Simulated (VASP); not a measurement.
# CeSi2Pt (Cmcm) in VASP: single point with r2SCAN

Aim: the single point of CeSi2Pt with r2SCAN.

Everything below comes from runs of VASP 6.6.1. Logs are shortened: lines on timing, memory, paths and dates and some standing lists are left out, and cuts for length are marked.

## (1) Starting point

It takes space group Cmcm (No. 63, orthorhombic). The conventional cell has a = 4.341 Å, b = 16.925 Å, c = 4.291 Å, α = 90.00°, β = 90.00°, γ = 90.00°. Ce (site symmetry m2m) is surrounded by 10 Si at 3.24 to 3.34 Å and 5 Pt at 3.32 to 3.54 Å. Around Pt (site symmetry m2m) lie 5 Si at 2.39 to 2.45 Å. Si (site symmetry m2m) has 4 Pt at 2.41 to 2.45 Å as nearest neighbours. Around Si (site symmetry m2m) lie 1 Pt at 2.39 Å and 2 Si at 2.59 Å.

## (2) Single point, r2SCAN

Input file POSCAR:

```
CeSi2Pt
1.0
    2.1705914000      8.4626742200      0.0000000000
    2.1705914000     -8.4626742200      0.0000000000
    0.0000000000      0.0000000000     -4.2905626700
Ce Pt Si
2 2 4
Direct
    0.1070000000      0.8930000000      0.7500000000
    0.8930000000      0.1070000000      0.2500000000
    0.3160000000      0.6840000000      0.7500000000
    0.6840000000      0.3160000000      0.2500000000
    0.7490000000      0.2510000000      0.7500000000
    0.2510000000      0.7490000000      0.2500000000
    0.4570000000      0.5430000000      0.7500000000
    0.5430000000      0.4570000000      0.2500000000
```

Input file INCAR.step1:

```
SYSTEM = CeSi2Pt
  PREC = Accurate
  ENCUT = 520
  ISMEAR = -1
  SIGMA = 0.1
  LREAL = .False.
  LASPH = .True.
  NELM = 100
  NBANDS = 40
  GGA = PE
  ALGO = Normal
  EDIFF = 1E-4
  LWAVE = .True.
  LCHARG = .False.
```

Input file INCAR.step2:

```
SYSTEM = CeSi2Pt
  PREC = Accurate
  ENCUT = 520
  EDIFF = 1E-6
  ISMEAR = -1
  SIGMA = 0.1
  LREAL = .False.
  LASPH = .True.
  NELM = 100
  ALGO = Normal
  ISIF = 2
  LWAVE = .False.
  LCHARG = .False.
  METAGGA = R2SCAN
  LMIXTAU = .True.
  NBANDS = 40
  ISTART = 1
```

Input file KPOINTS:

```
Automatic mesh
0
Gamma
  4 4 4
  0 0 0
```

Potentials or basis: VASP PAW PBE potentials, release 64 (Ce, Pt, Si).

Run with:

```bash
> cat potpaw_PBE.64/Ce/POTCAR potpaw_PBE.64/Pt/POTCAR potpaw_PBE.64/Si/POTCAR > POTCAR
> cp INCAR.step1 INCAR
> mpirun -np 1 vasp_std > vasp.out
> cp INCAR.step2 INCAR
> mpirun -np 1 vasp_std > vasp.out
```

OUTCAR:

```text
SYSTEM = CeSi2Pt
   PREC = Accurate
   ENCUT = 520
   EDIFF = 1E-6
   ISMEAR = -1
   LREAL = .False.
   LASPH = .True.
   NELM = 100
   ISIF = 2
   METAGGA = R2SCAN
   ISTART = 1

 ion  position               nearest neighbor table
   1  0.107  0.893  0.750-   4 3.32   4 3.32   4 3.32   4 3.32
   2  0.893  0.107  0.250-   3 3.32   3 3.32   3 3.32   3 3.32
   3  0.316  0.684  0.750-   7 2.39   6 2.41   6 2.41   5 2.45   5 2.45   2 3.32   2 3.32   2 3.32
                             2 3.32
   4  0.684  0.316  0.250-   8 2.39   5 2.41   5 2.41   6 2.45   6 2.45   1 3.32   1 3.32   1 3.32
                             1 3.32
   5  0.749  0.251  0.750-   4 2.41   4 2.41   3 2.45   3 2.45   6 3.05   6 3.05   6 3.05   6 3.05

   6  0.251  0.749  0.250-   3 2.41   3 2.41   4 2.45   4 2.45   5 3.05   5 3.05   5 3.05   5 3.05

   7  0.457  0.543  0.750-   3 2.39   8 2.59   8 2.59
   8  0.543  0.457  0.250-   4 2.39   7 2.59   7 2.59

  LATTYP: Found a base centered orthorhombic cell.
 ALAT       =     4.3411828000
 B/A-ratio  =     3.8987873167
 C/A-ratio  =     0.9883395535

  Lattice vectors:

 A1 = (   2.1705914000,   8.4626742200,   0.0000000000)
 A2 = (   2.1705914000,  -8.4626742200,   0.0000000000)
 A3 = (   0.0000000000,   0.0000000000,  -4.2905626700)

Analysis of symmetry for initial positions (statically):
=====================================================================
 Subroutine PRICEL returns:
 Original cell was already a primitive cell.

 Routine SETGRP: Setting up the symmetry group for a
 base centered orthorhombic supercell.

 Subroutine GETGRP returns: Found  8 space group operations
 (whereof  4 operations were pure point group operations)
 out of a pool of  8 trial point group operations.

The static configuration has the point symmetry C_2h.
 The point group associated with its full space group is D_2h.

Analysis of symmetry for dynamics (positions and initial velocities):
=====================================================================
 Subroutine PRICEL returns:
 Original cell was already a primitive cell.

 Routine SETGRP: Setting up the symmetry group for a
 base centered orthorhombic supercell.

 Subroutine GETGRP returns: Found  8 space group operations
 (whereof  4 operations were pure point group operations)
 out of a pool of  8 trial point group operations.

The dynamic configuration has the point symmetry C_2h.
 The point group associated with its full space group is D_2h.

 Subroutine INISYM returns: Found  8 space group operations
 (whereof  4 operations are pure point group operations),
 and found     1 'primitive' translations

----------------------------------------------------------------------------------------

                                     Primitive cell

  volume of cell :     157.6268

  direct lattice vectors                    reciprocal lattice vectors
     2.170591400  8.462674220  0.000000000     0.230351968  0.059082979  0.000000000
     2.170591400 -8.462674220  0.000000000     0.230351968 -0.059082979  0.000000000
     0.000000000  0.000000000 -4.290562670     0.000000000  0.000000000 -0.233069664

  length of vectors
     8.736608151  8.736608151  4.290562670     0.237808384  0.237808384  0.233069664

  position of ions in fractional coordinates (direct lattice)
     0.107000000  0.893000000  0.750000000
     0.893000000  0.107000000  0.250000000
     0.316000000  0.684000000  0.750000000
     0.684000000  0.316000000  0.250000000
     0.749000000  0.251000000  0.750000000
     0.251000000  0.749000000  0.250000000
     0.457000000  0.543000000  0.750000000
     0.543000000  0.457000000  0.250000000

  ion indices of the primitive-cell ions
   primitive index   ion index
                 1           1
                 2           2
                 3           3
                 4           4
                 5           5
                 6           6
                 7           7
                 8           8

----------------------------------------------------------------------------------------

 KPOINTS: Automatic mesh

Automatic generation of k-mesh.
 Grid dimensions read from file:
 generate k-points for:    4    4    4

 Generating k-lattice:

  Cartesian coordinates                     Fractional coordinates (reciprocal lattice)
     0.057587992  0.014770745  0.000000000     0.250000000  0.000000000  0.000000000
     0.057587992 -0.014770745  0.000000000     0.000000000  0.250000000  0.000000000
     0.000000000  0.000000000 -0.058267416     0.000000000  0.000000000  0.250000000

  Length of vectors
     0.059452096  0.059452096  0.058267416

  Shift w.r.t. Gamma in fractional coordinates (k-lattice)
     0.000000000  0.000000000  0.000000000

 Subroutine IBZKPT returns following result:
 ===========================================

 Found     21 irreducible k-points:

 Following reciprocal coordinates:
            Coordinates               Weight
  0.000000  0.000000  0.000000      1.000000
  0.250000  0.000000  0.000000      4.000000
  0.500000  0.000000  0.000000      2.000000
  0.250000  0.250000  0.000000      2.000000
  0.500000  0.250000  0.000000      4.000000
 -0.250000  0.250000  0.000000      2.000000
[... 13 lines left out ...]
 -0.250000  0.250000  0.500000      2.000000
  0.500000  0.500000  0.500000      1.000000
   k-points           NKPTS =     21   k-points in BZ     NKDIM =     21   number of bands    NBANDS=     40
   number of dos      NEDOS =    301   number of ions     NIONS =      8
   total plane-waves  NPLWV = 156800
   dimension x,y,z NGX =    70 NGY =   70 NGZ =   32
   dimension x,y,z NGXF=   140 NGYF=  140 NGZF=   64
   ions per type =               2   2   4
   NGX,Y,Z   is equivalent  to a cutoff of  13.32, 13.32, 12.40 a.u.
   NGXF,Y,Z  is equivalent  to a cutoff of  26.64, 26.64, 24.80 a.u.
 SYSTEM =  CeSi2Pt
   PREC   = accura    normal or accurate (medium, high low for compatibility)
   ISTART =      1    job   : 0-new  1-cont  2-samecut
   ICHARG =      0    charge: 1-file 2-atom 10-const
   ISPIN  =      1    spin polarized calculation?
   LNONCOLLINEAR =      F non collinear calculations
   LSORBIT =      F    spin-orbit coupling
   LASPH  =      T    aspherical Exc in radial PAW
   ENCUT  =  520.0 eV  38.22 Ry    6.18 a.u.  16.24 16.24  7.98*2*pi/ulx,y,z
   NELM   =    100;   NELMIN=  2; NELMDL=  0     # of ELM steps
   EDIFF  = 0.1E-05   stopping-criterion for ELM
   LREAL  =      F    real-space projection
   EDIFFG = 0.1E-04   stopping-criterion for IOM
   NSW    =      0    number of steps for IOM
   IBRION =     -1    ionic relax: 0-MD 1-quasi-New 2-CG
   NFREE  =      0    steps in history (QN), initial steepest desc. (CG)
   ISIF   =      2    stress and relaxation
   ISYM   =      2    0-nonsym 1-usesym 2-fastsym
   POTIM  = 0.5000    time-step for ionic-motion
   TEBEG  =    0.0;   TEEND  =   0.0 temperature during run
   PSTRESS=    0.0 pullay stress
   NELECT =      60.0000    total number of electrons
   NUPDOWN=      -1.0000    fix difference up-down
   EMIN   =  10.00;   EMAX   =-10.00  energy-range for DOS
   EFERMI =   0.00;   METHOD = LEGACY
   ISMEAR =    -1;   SIGMA  =   0.10  broadening in eV -4-tet -1-fermi 0-gaus
   EFERMI_NEDOS =   21; number of points for ismear=-14 and -15
   IALGO  =     38    algorithm
   IMIX   =      4    mixing-type and parameters
     AMIX     =   0.40;   BMIX     =  1.00
     AMIX_MAG =   1.60;   BMIX_MAG =  1.00
  volume/ion in A,a.u.               =      19.70       132.96
  Fermi-wavevector in a.u.,A,eV,Ry     =   1.186448  2.242061 19.152352  1.407658
  Thomas-Fermi vector in A             =   2.322620
   LORBIT       =      0    0 simple, 1 ext, 2 COOP (PROOUT), +10 PAW based schemes
   METAGGA = R2SCAN    functional components
   LHFCALC =     F    Hartree Fock is set to
   AEXX    =    0.0000 exact exchange contribution
   IVDW    =     0    specifies the selected vdW correction
   LEPSILON=     F    determine dielectric tensor
   LRPA    =     F    only Hartree local field effects (RPA)
 non-spin polarized calculation
  energy-cutoff  :      520.00
  volume of cell :      157.63
 maximum number of plane-waves:      4284
 NGX is ok and might be reduce to    70
   NGX = 33   NGY = 33   NGZ = 15

 number of electron      60.0000000 magnetization

 Free energy of the ion-electron system (eV)
  ---------------------------------------------------
  ext. energy  EPLUGINS =         0.00000000
  ---------------------------------------------------
  free energy    TOTEN  =      -207.98249985 eV

  energy without entropy =     -207.64352716  energy(sigma->0) =     -207.81301350

 E-fermi :   8.8445     XC(G=0): -11.8007

 val. band max:        8.8271231831   @ k =   0.0000   0.0000   0.5000
 cond. band min:       8.8552226795   @ k =   0.5000   0.5000   0.0000
 fundamental gap:      0.0280994964
 Fermi energy:         8.8445346174

 k-point     1 :       0.0000    0.0000    0.0000
  band No.  band energies     occupation
      1     -27.2442      2.00000
      2     -27.2303      2.00000
      3      -9.7816      2.00000
      4      -9.5391      2.00000
      5      -9.5273      2.00000
      6      -9.5072      2.00000
[... 32 lines left out ...]
     39       9.3590      0.01159
     40       9.4048      0.00735

 k-point     2 :       0.2500    0.0000    0.0000
  band No.  band energies     occupation
      1     -27.2391      2.00000
      2     -27.2258      2.00000
      3      -9.7321      2.00000
      4      -9.6830      2.00000
      5      -9.6247      2.00000
      6      -9.5185      2.00000
[... 806 lines left out ...]
     39       9.4074      0.00716
     40       9.4074      0.00716

 k-point    21 :       0.5000    0.5000    0.5000
  band No.  band energies     occupation
      1     -27.2263      2.00000
      2     -27.2263      2.00000
      3      -9.7649      2.00000
      4      -9.7649      2.00000
      5      -9.5567      2.00000
      6      -9.5567      2.00000
[... 32 lines left out ...]
     39       9.4034      0.00745
     40       9.4034      0.00745

------------------------ aborting loop because EDIFF is reached ----------------------------------------

  FORCE on cell =-STRESS in cart. coord.  units (eV):
  Direction    XX          YY          ZZ          XY          YZ          ZX
  --------------------------------------------------------------------------------------
  -------------------------------------------------------------------------------------
  Total       -3.7380705     -4.3442255     -4.1589588      0.0000000     -0.0000000      0.0000000
  in kB      -37.9951467    -44.1563324    -42.2732122      0.0000000     -0.0000000      0.0000000
  external PRESSURE =     -41.4748971 kB  Pullay stress =       0.0000000 kB

 VOLUME and BASIS-vectors are now :
 -----------------------------------------------------------------------------
  energy-cutoff  :      520.00
  volume of cell :      157.63
      direct lattice vectors                 reciprocal lattice vectors
     2.170591400  8.462674220  0.000000000     0.230351968  0.059082979  0.000000000
     2.170591400 -8.462674220  0.000000000     0.230351968 -0.059082979  0.000000000
     0.000000000  0.000000000 -4.290562670     0.000000000  0.000000000 -0.233069664

 POSITION                                       TOTAL-FORCE (eV/Angst)
 -----------------------------------------------------------------------------------
      2.17059     -6.65166     -3.21792         0.000000     -0.280100      0.000000
      2.17059      6.65166     -1.07264         0.000000      0.280100      0.000000
      2.17059     -3.11426     -3.21792         0.000000      0.225577      0.000000
      2.17059      3.11426     -1.07264         0.000000     -0.225577     -0.000000
      2.17059      4.21441     -3.21792         0.000000      0.328900      0.000000
      2.17059     -4.21441     -1.07264         0.000000     -0.328900      0.000000
      2.17059     -0.72779     -3.21792         0.000000      1.315320      0.000000
      2.17059      0.72779     -1.07264         0.000000     -1.315320      0.000000
 -----------------------------------------------------------------------------------
    total drift:                                0.000000      0.000000     -0.000000

  FREE ENERGIE OF THE ION-ELECTRON SYSTEM (eV)
  ---------------------------------------------------
  free  energy   TOTEN  =      -207.9824998497 eV

  energy  without entropy=     -207.6435271566  energy(sigma->0) =     -207.81301350
```

Wall time 20 min (1 thread of Intel Xeon Platinum 8488C (Sapphire Rapids), shared host); peak memory 0.53 GiB.

What came out:

- Free energy: -207.9825 eV
- Pressure: -4.1 GPa
- Largest force: 1.315 eV/Å
- Band gap on the k mesh: none (metal or under the smearing width)

Forces on the atoms (eV/Å):
```
Ce   0.000 -0.280  0.000
Ce   0.000  0.280  0.000
Pt   0.000  0.226  0.000
Pt   0.000 -0.226  0.000
Si   0.000  0.329  0.000
Si   0.000 -0.329  0.000
Si   0.000  1.315  0.000
Si   0.000 -1.315  0.000
```

Stress tensor (GPa, compression positive):
```
-3.80  0.00  0.00
 0.00 -4.42  0.00
 0.00  0.00 -4.23
```

Caveat: the k mesh is coarse (spacing up to 0.37 Å⁻¹), so the values aren't converged; the PAW data sets were made with another functional, which shifts forces and pressure a little; without U or exact exchange the f levels are misplaced, which can shift volumes.
